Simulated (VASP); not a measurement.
CoGe, 8 atoms in the cell. Symmetry: P2_13, No. 198, cubic system. The conventional cell has a = 4.579 Å, b = 4.579 Å, c = 4.579 Å, α = 90.00°, β = 90.00°, γ = 90.00°. Around Co (site symmetry 3) lie 7 Ge at 2.37 to 2.56 Å. Around Ge (site symmetry 3) lie 7 Co at 2.37 to 2.56 Å. The cell is a database's computed one.

```yaml
Program: VASP 6.6.1
Task: relaxation of cell and atoms
Functional: PBE
Dispersion: D3(BJ)
Potentials_or_basis: VASP PAW PBE potentials, release 64 (Co, Ge_d)
Cutoff: 600 eV
k_mesh: 8 × 8 × 8
Occupations: methfessel-paxton, width 0.1 eV
Spin: no spin polarisation
Further_INCAR_settings: ALGO = Normal; EDIFF = 1e-07; IBRION = 2; EDIFFG = -0.005; NSW = 90; ISIF = 3
```

Potentials or basis: VASP PAW PBE potentials, release 64 (Co, Ge_d).

The run is started by

```sh
$ cat potpaw_PBE.64/Co/POTCAR potpaw_PBE.64/Ge_d/POTCAR > POTCAR
$ mpirun -np 4 vasp_std > vasp.out
```

Hardware: 4 MPI ranks on AMD EPYC 9R45 96-Core Processor (Zen 5), on a shared host.

**Question.** How long does it take, and how much memory?

**Answer.** It took 110 s on 4 MPI ranks on AMD EPYC 9R45 96-Core Processor (Zen 5) (shared host), peak memory 0.39 GiB a rank. Counts: scf iterations 32, k points 45, ion steps 3.
